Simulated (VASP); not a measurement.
# A VASP study of BaCuSe2 (PBE + D3): structure first, properties next, part 5 of 5

Wanted: the relaxed cell of BaCuSe2 and its properties. The cell is invented: it takes the structure of a Materials Project entry for BaCuS2 (space group 119 there), with some of its atoms replaced by other elements, volume scaled by an estimate. It may not be a known or stable phase.

VASP 6.6.1; PBE with D3, no spin polarisation; plane waves and PAW (Ba_sv, Se, Cu); invented cell.

Still holding for the runs below: This run has no spin polarisation, although Cu can carry a moment. Its electron count is odd, so without a moment it is a metal by construction.

So far. Step 12 (Volume scan with PBE + D3 (run 6)): The pressure falls from -1.04 to -1.98 GPa. Step 12 (Volume scan with PBE + D3 (run 6)): The run ends at a pressure of -1.98 GPa, with forces up to 0.038 eV/Å.

The structure was built from a prototype and need not be the compound's stable phase.

## (13) Volume scan with PBE + D3 (run 7)

A prediction first. A least-squares parabola for the 6 pressures of evenly scaled cells so far, P = 0.03 -56.4 t +134 t² GPa with t = ln(V/V₁) and V₁ the volume at scale 1, gives -2.80 GPa at t = +0.0583.

File INCAR:

```
SYSTEM = BaCuSe2
PREC = Accurate
ENCUT = 400
EDIFF = 1E-06
NELM = 100
ISMEAR = -1
SIGMA = 0.05
LREAL = .FALSE.
ALGO = Normal
GGA = PE
IVDW = 11
NBANDS = 22
LORBIT = 11
LWAVE = .FALSE.
LCHARG = .FALSE.
KPAR = 2
ISIF = 2
```

File POSCAR:

```
BaCuSe2
1.0
   -2.1333793804      2.1333793804      5.8012292750
    2.1333793804     -2.1333793804      5.8012292750
    2.1333793804      2.1333793804     -5.8012292750
Ba Se Cu
1 2 1
Direct
    0.0000000000      0.0000000000      0.0000000000
    0.6426053901      0.6426053901      0.0000000000
    0.3573946099      0.3573946099      0.0000000000
    0.7500000000      0.2500000000      0.5000000000
```

File KPOINTS:

```
Automatic mesh
0
Gamma
8 8 8
0 0 0
```

PAW data sets: Ba_sv, Se and Cu (PBE family, release 64).

Command:

```sh
$ mpirun -np 2 vasp_std
```

The log of the run:

```text
[... set-up lines as in an earlier step ...]
 entering main loop
       N       E                     dE             d eps       ncg     rms          rms(c)
DAV:   1     0.232578495145E+03    0.23258E+03   -0.11677E+04  2596   0.119E+03
DAV:   2     0.512242663364E+01   -0.22746E+03   -0.21502E+03  2894   0.286E+02
DAV:   3    -0.178070986701E+02   -0.22930E+02   -0.21672E+02  3612   0.967E+01
DAV:   4    -0.187541275372E+02   -0.94703E+00   -0.93932E+00  3724   0.186E+01
[...]
DAV:  13    -0.166277448814E+02   -0.30379E-05   -0.10570E-04  4168   0.763E-02    0.179E-02
DAV:  14    -0.166277443993E+02    0.48213E-06   -0.14073E-05  4124   0.932E-02    0.539E-03
DAV:  15    -0.166277449953E+02   -0.59601E-06   -0.33521E-06  2940   0.176E-02
   1 F= -.17545789E+02 E0= -.17533315E+02  d E =-.249486E-01
```

Run time: 2.5 min. Hardware: 2 MPI ranks of AMD EPYC 7R43, shared host; peak memory 0.68 GiB; 4.9 min of CPU time.

Parts of OUTCAR (step 13):

```text
 Edisp (eV)   -0.91804

  Total      -1.95128    -1.95128    -1.66426     0.00000     0.00000     0.00000
  in kB     -29.60157   -29.60157   -25.24736     0.00000     0.00000     0.00000
  external pressure =      -28.15 kB  Pullay stress =        0.00 kB

 POSITION                                       TOTAL-FORCE (eV/Angst)
 -----------------------------------------------------------------------------------
      0.00000      0.00000      0.00000        -0.000000      0.000000      0.000000
      0.00000      0.00000      7.45580         0.000000     -0.000000      0.055011
      0.00000      0.00000      4.14666         0.000000     -0.000000     -0.055011
      0.00000      2.13338      2.90061        -0.000000      0.000000     -0.000000
 -----------------------------------------------------------------------------------
    total drift:                               -0.000001      0.000001      0.000000

  FREE ENERGIE OF THE ION-ELECTRON SYSTEM (eV)
  ---------------------------------------------------
  free  energy   TOTEN  =       -17.5457892850 eV

  energy  without entropy=      -17.5208406689  energy(sigma->0) =      -17.53331498

[... 1 part as in an earlier step ...]

[... 2 further parts left out ...]
[key lines of the parts left out:]
E-fermi :   2.9745
```

The pressure falls from -1.98 to -2.82 GPa. The parabola predicted -2.80 GPa, +0.01 GPa off.

## (14) The series together

Times are for 2 MPI ranks of AMD EPYC 7R43, shared host. The runs compared:

```
no.  volume scale  energy above the lowest point (meV/atom)  pressure (GPa)     time  memory (GiB)
  1          0.94                                     18.65           4.031  2.4 min          0.58
  2          0.96                                      8.26           2.553    2 min          0.56
  3          0.98                                       2.2           1.217  1.8 min          0.57
  4             1                                         0         0.02885  1.9 min          0.59
  5          1.02                                      1.25          -1.037  1.8 min          0.59
  6          1.04                                      5.57          -1.981  1.7 min           0.6
  7          1.06                                     12.63          -2.815  2.5 min          0.68
```

## (15) Fit for PBE + D3

This step: Birch-Murnaghan fit, PBE with D3; plane waves and PAW; invented cell (VASP 6.6.1).

This step runs nothing: it gathers the runs above.

Numbers from this step:

| Item | Value |
| --- | --- |
| pressure derivative of the bulk modulus | 4.736 |
| r.m.s. error of the fit | 1.63e-6 eV/atom |
| minimum inside the sampled range | yes |
| bulk modulus | 54.71 GPa |
| equilibrium volume of the fit | 24.97 Å³/atom |

The energy above the fitted minimum by volume:

```
volume (Å³/atom)  energy above the fitted minimum (eV/atom)
           23.41                                     0.0187
           23.91                                    0.00828
           24.41                                    0.00222
           24.91                                     2.3e-5
           25.41                                    0.00128
           25.91                                    0.00559
           26.40                                     0.0127
```

The fit over cells of fixed shape and fractional positions puts the volume +0.24 % from the relaxed one. At a finite cutoff and mesh the minimum of the energy and the zero of the stress don't quite coincide, and the relaxation stops at a threshold. The atoms bear forces along the scan, since they were held; freeing them would lower the modulus.

## (16) A single point (PBE + D3) with a changed input

This step: PBE with D3, no spin polarisation; plane waves and PAW (Ba_sv, Se, Cu); invented cell (VASP 6.6.1).

A single point gives energy, forces and stress at these settings. Some settings are moved from the usual, to see what they do.

Edit INCAR of step 13 so:

```diff
@@ -1,3 +1,3 @@
 SYSTEM = BaCuSe2
-PREC = Accurate
+PREC = Low
 ENCUT = 400
@@ -11,3 +11,3 @@
 IVDW = 11
-NBANDS = 22
+NBANDS = 20
 LORBIT = 11
```

File POSCAR:

```
BaCuSe2
1.0
   -2.0923426358      2.0923426358      5.6896393880
    2.0923426358     -2.0923426358      5.6896393880
    2.0923426358      2.0923426358     -5.6896393880
Ba Se Cu
1 2 1
Direct
    0.0000000000      0.0000000000      0.0000000000
    0.6426053901      0.6426053901      0.0000000000
    0.3573946099      0.3573946099      0.0000000000
    0.7500000000      0.2500000000      0.5000000000
```

KPOINTS is that of step 13.

Command:

```sh
$ mpirun -np 2 vasp_std
```

The log of the run:

```text
[... set-up lines as in an earlier step ...]
 entering main loop
       N       E                     dE             d eps       ncg     rms          rms(c)
DAV:   1     0.240911267926E+03    0.24091E+03   -0.11876E+04  2360   0.133E+03
DAV:   2     0.826250433288E+01   -0.23265E+03   -0.22362E+03  2664   0.316E+02
DAV:   3    -0.176233099613E+02   -0.25886E+02   -0.24462E+02  3344   0.110E+02
DAV:   4    -0.188504471812E+02   -0.12271E+01   -0.12064E+01  3424   0.220E+01
DAV:   5    -0.188994653201E+02   -0.49018E-01   -0.48919E-01  3316   0.416E+00    0.149E+01
DAV:   6    -0.220264120771E+02   -0.31269E+01   -0.78930E+01  2644   0.208E+02    0.134E+01
DAV:   7    -0.169446495202E+02    0.50818E+01   -0.16578E+01  2740   0.933E+01    0.520E+00
DAV:   8    -0.165878031780E+02    0.35685E+00   -0.41775E+00  3696   0.539E+01    0.224E+00
DAV:   9    -0.166179220036E+02   -0.30119E-01   -0.70111E-01  3716   0.179E+01    0.746E-01
DAV:  10    -0.166166046452E+02    0.13174E-02   -0.75944E-02  3728   0.797E+00    0.361E-01
DAV:  11    -0.166158968422E+02    0.70780E-03   -0.13610E-02  3524   0.374E+00    0.186E-01
DAV:  12    -0.166160917210E+02   -0.19488E-03   -0.26066E-03  3688   0.912E-01    0.176E-02
DAV:  13    -0.166161070864E+02   -0.15365E-04   -0.15719E-04  3760   0.169E-01    0.204E-02
DAV:  14    -0.166161032659E+02    0.38205E-05   -0.32680E-05  3756   0.170E-01    0.401E-03
DAV:  15    -0.166161048951E+02   -0.16292E-05   -0.66951E-06  3632   0.311E-02    0.512E-03
DAV:  16    -0.166161044057E+02    0.48935E-06   -0.10480E-06  1816   0.376E-02
   1 F= -.17600227E+02 E0= -.17588775E+02  d E =-.229023E-01
```

It took 42 s on 2 MPI ranks; peak memory 0.36 GiB.

OUTCAR, selected parts (step 16):

```text
   k-points           NKPTS =     59   k-points in BZ     NKDIM =     59   number of bands    NBANDS=     20

   NELECT =      33.0000    total number of electrons

 E-fermi :   3.4302

 k-point     1 :       0.0000    0.0000    0.0000
  band No.  band energies     occupation
    ...
     12       1.1653      2.00000
     13       1.5451      2.00000
     14       1.5453      2.00000
     15       3.4057      1.24000
     16       3.4058      1.23905
     17       4.4339      0.00000
     18       4.6638      0.00000
     19       5.8049      0.00000
     20       8.1843      0.00000

 Edisp (eV)   -0.98412

  Total       0.02859     0.02859     0.04961     0.00000    -0.00000     0.00000
  in kB       0.45973     0.45973     0.79782     0.00000    -0.00000     0.00000
  external pressure =        0.57 kB  Pullay stress =        0.00 kB

 POSITION                                       TOTAL-FORCE (eV/Angst)
 -----------------------------------------------------------------------------------
      0.00000      0.00000      0.00000        -0.000000      0.000000     -0.000000
      0.00000      0.00000      7.31239         0.000000      0.000000     -0.000491
      0.00000      0.00000      4.06689         0.000000     -0.000000      0.000491
     -0.00000      2.09234      2.84482        -0.000000     -0.000000      0.000000
 -----------------------------------------------------------------------------------
    total drift:                               -0.000026      0.000026     -0.000000

  FREE ENERGIE OF THE ION-ELECTRON SYSTEM (eV)
  ---------------------------------------------------
  free  energy   TOTEN  =       -17.6002265428 eV

  energy  without entropy=      -17.5773242626  energy(sigma->0) =      -17.58877540

[... 6 parts as in an earlier step ...]

[... 10 further parts left out ...]
```

The run converged, and its energy and pressure stay near those of the sound run.

Against the sound run on this cell (volume scan with PBE + D3) the energy at zero smearing moves by -1.2 meV an atom and the pressure by +0.03 GPa.

Settings moved from the usual: PREC = Low and NBANDS = 20.

PREC = Low changes the FFT grids.

## (17) Results

```yaml
relaxed_volume: 24.91 Å³/atom
relaxed_conventional_cell_a_b_c: 4.185, 4.185, 11.379 Å
space_group_after_relaxing_within_0p02_a: I-4m2 (No. 119)
band_gap: none, a metal
dos_at_the_fermi_level: 2.81 states/eV/cell
bulk_modulus_from_the_fit: 54.7 GPa
volume_from_the_fit: 25.0 Å³/atom
```

In words: With PBE + D3, BaCuSe2 relaxes to 24.91 Å³/atom in space group I-4m2 (held by the symmetry of the run), comes out as a metal and has a bulk modulus of 54.7 GPa at fixed shape and positions, an upper bound. Band structure (PBE + D3): Of the bands kept, 3 cross the Fermi level on this path. Spin-orbit coupling is left out, and with elements this heavy it would split and shift bands near the Fermi level. Magnetism was not tested. With an odd electron count and no spin the cell is a metal by construction. No search among competing phases was made. All values are for a static lattice at zero temperature.

[Lines on the potential files, build, host, timing and source positions are cut from VASP's logs without a mark.]

[Logs are printed without paths, hosts, clocks, repeated set-up lines and the standing remarks that a program may print on its own settings, such as how far it seeks lower states.]

[Hosts, paths, dates, database ids (printed as entryN), source tags and the programs' standing remarks are cut or masked in the printed files.]

[A measured line is paired with the nearest computed mode of its activity, which favours agreement.]

[In band tables of VASP the shares of atoms and orbitals are scaled to a sum of 1 inside the atoms' spheres.]
